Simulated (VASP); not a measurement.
# Settings for Mg: self-consistent run

Mg, I4/mmm (no. 139), 1 atom in the cell. RPBE; PAW potentials Mg (PBE set). VASP 6.6.1.

Wanted: stress within 0.2 GPa.

What the run is for: stress; Accuracy asked: standard.

POSCAR:
```
Mg
1.0
   -1.8359916300      1.8359916300      1.6961980602
    1.8359916300     -1.8359916300      1.6961980602
    1.8359916300      1.8359916300     -1.6961980602
Mg
1
Direct
    0.0000000000      0.0000000000      0.0000000000
```

The series start from Plane-wave cutoff (eV): 260; Smearing width (eV): 0.07; k-point mesh: 15 × 15 × 15; Precision mode (PREC): Accurate; Electronic threshold (eV): 1e-6; Bands in all (NBANDS): 10; Aspherical gradient terms in the spheres (LASPH): yes; Electronic algorithm: ALGO=Normal; Density mixing: defaults; Delay and inner steps: defaults. Each series keeps the choices made before it, and each single choice may use up half of a tolerance.

## Plane-wave cutoff (eV)

| Plane-wave cutoff (eV) | Stress, largest deviation (GPa) | SCF iterations | Time (s) |
|---|---|---|---|
| 160 | 0.03 | 10 | 6.6 |
| 200 | 0.03 | 10 | 6.9 |
| 230 | 0.01 | 10 | 8.2 |
| 260 | 0.00 | 10 | 8.6 |
| 300 | 0.00 | 10 | 12 |
| 350 | 0.01 | 10 | 15 |
| 420 | 0.01 | 10 | 22 |
| 520 | 0.00 | 10 | 23 |
| 600 (reference) | 0.00 | 10 | 36 |

Chosen: 160, the loosest value from which every tighter one stays within half of the tolerance.

## Smearing width (eV)

| Smearing width (eV) | Stress, largest deviation (GPa) | SCF iterations | Time (s) |
|---|---|---|---|
| 0.3 | 0.30 | 10 | 6.4 |
| 0.2 | 0.24 | 10 | 6.2 |
| 0.15 | 0.20 | 10 | 6.3 |
| 0.1 | 0.14 | 10 | 6.2 |
| 0.07 | 0.09 | 10 | 6.6 |
| 0.04 (reference) | 0.00 | 10 | 6.7 |

Chosen: 0.07.

These runs use the 15 × 15 × 15 mesh.

## k-point mesh

| k-point mesh | Stress, largest deviation (GPa) | SCF iterations | Time (s) |
|---|---|---|---|
| 5 × 5 × 5 | 1.87 | 10 | 1.4 |
| 6 × 6 × 6 | 2.94 | 10 | 1.6 |
| 8 × 8 × 8 | 0.93 | 10 | 2.2 |
| 10 × 10 × 10 | 0.82 | 10 | 3.2 |
| 12 × 12 × 12 | 0.54 | 10 | 4.2 |
| 15 × 15 × 15 | 0.29 | 10 | 6.6 |
| 17 × 17 × 17 | 0.11 | 10 | 9.1 |
| 21 × 21 × 21 (reference) | 0.00 | 10 | 16 |

Chosen: 21 × 21 × 21; the next looser run is off by more than half of the tolerance, so convergence isn't shown beyond this value.

## Precision mode (PREC)

| Precision mode (PREC) | Stress, largest deviation (GPa) | SCF iterations | Time (s) |
|---|---|---|---|
| SingleN | 0.53 | 10 | 9.4 |
| Normal | 0.02 | 10 | 9.4 |
| Accurate (reference) | 0.00 | 10 | 16 |

Chosen: Normal.

## Electronic threshold (eV)

| Electronic threshold (eV) | Stress, largest deviation (GPa) | SCF iterations | Time (s) |
|---|---|---|---|
| 0.001 | 0.02 | 8 | 7.1 |
| 0.0001 | 0.02 | 8 | 7.2 |
| 1e-5 | 0.00 | 9 | 8.0 |
| 1e-6 | 0.00 | 10 | 9.4 |
| 1e-7 | 0.00 | 10 | 8.8 |
| 1e-8 (reference) | 0.00 | 12 | 10 |

Chosen: 0.001.

## Bands in all (NBANDS)

| Bands in all (NBANDS) | Stress, largest deviation (GPa) | SCF iterations | Time (s) |
|---|---|---|---|
| 2 | 0.00 | 8 | 1.9 |
| 3 | 0.00 | 8 | 2.3 |
| 5 | 0.00 | 8 | 3.6 |
| 7 | 0.00 | 8 | 4.9 |
| 10 | 0.00 | 8 | 7.1 |
| 19 (reference) | 0.00 | 8 | 13 |

Chosen: 2.

## Aspherical gradient terms in the spheres (LASPH)

| Aspherical gradient terms in the spheres (LASPH) | Stress, largest deviation (GPa) | SCF iterations | Time (s) |
|---|---|---|---|
| yes | 0.00 | 8 | 1.9 |
| no | 0.00 | 8 | 1.5 |

Chosen: yes; no other choice that stays within half of the tolerance saves 30 % of the time.

## Electronic algorithm

| Electronic algorithm | Stress, largest deviation (GPa) | SCF iterations | Time (s) |
|---|---|---|---|
| ALGO=Normal | 0.00 | 8 | 1.9 |
| ALGO=Fast | 0.01 | 8 | 1.9 |
| ALGO=VeryFast | 0.01 | 15 | 2.7 |
| ALGO=All ISEARCH=1 | 0.03 | 7 | 2.0 |
| ALGO=All ISEARCH=0 | 0.03 | 7 | 2.0 |
| ALGO=Damped TIME=0.4 | 0.10 | 9 | 2.4 |
| ALGO=Damped TIME=0.1 | 0.09 | 7 | 2.1 |

Chosen: ALGO=Normal.

## Density mixing

| Density mixing | Stress, largest deviation (GPa) | SCF iterations | Time (s) |
|---|---|---|---|
| defaults | 0.00 | 8 | 1.9 |
| AMIX=0.2 | 0.60 | 6 | 1.6 |
| WC=0 | 0.02 | 8 | 1.9 |
| MIXPRE=0 | 0.01 | 8 | 1.8 |
| BMIX=2.0 | 0.63 | 6 | 1.6 |
| AMIX=0.6 | 0.02 | 8 | 1.8 |
| AMIX=0.4 AMIN=0.6 IMIX=2 | 0.26 | 9 | 2.0 |

Chosen: defaults.

All of these runs have EDIFF = 0.001, as chosen above.

## Delay and inner steps

| Delay and inner steps | Stress, largest deviation (GPa) | SCF iterations | Time (s) |
|---|---|---|---|
| defaults | 0.00 | 8 | 1.9 |
| NELMDL=-2 | 0.01 | 5 | 1.6 |
| NELMDL=-8 | 0.00 | 11 | 2.0 |
| NELMDL=-12 | 0.00 | 15 | 2.3 |
| NRMM=2 | 0.00 | 8 | 1.8 |
| NRMM=6 | 0.00 | 8 | 1.8 |
| WEIMIN=0.001 | 0.00 | 8 | 1.8 |

Chosen: defaults.

## All choices together

| Input | Stress, largest deviation (GPa) | Time (s) |
|---|---|---|
| the program's defaults (naive) | 2.55 | 0.7 |
| chosen settings | 0.04 | 1.9 |
| reference settings throughout | 0.00 | 227 |

The chosen settings stay within the tolerance of the reference run, but the reference itself isn't shown to be converged in: k-point mesh.

Values of the reference run: Stress: 0.9804, 0, 0, 0, 0.9804, 0, 0, 0, 1.341 GPa.

## The input

INCAR:
```
SYSTEM = Mg
GGA = RP
ISMEAR = 0
SIGMA = 0.07
LWAVE = .False.
LCHARG = .False.
ISIF = 2
PREC = Normal
LASPH = .True.
LREAL = .False.
ALGO = Normal
EDIFF = 0.001
NELM = 120
GGA_COMPAT = .False.
ENCUT = 160
NBANDS = 2
```

KPOINTS:
```
Automatic mesh
0
Gamma
  21 21 21
  0 0 0
```

Commands:
```
cat potpaw_PBE.64/Mg/POTCAR > POTCAR
mpirun -np 1 vasp_std > vasp.out
```

The chosen input took VASP 6.6.1 1.9 s on 1 core (AMD EPYC 9R45 (Zen 5)), a shared host.

## An input that fails: one k point for a small cell

It runs to its end, but against the unchanged starting input it is off by 36.32 GPa in the stress.

k mesh: 15 × 15 × 15 becomes 1 × 1 × 1.

Changes against the starting input:
```
- NELM = 120
+ NELM = 51
```
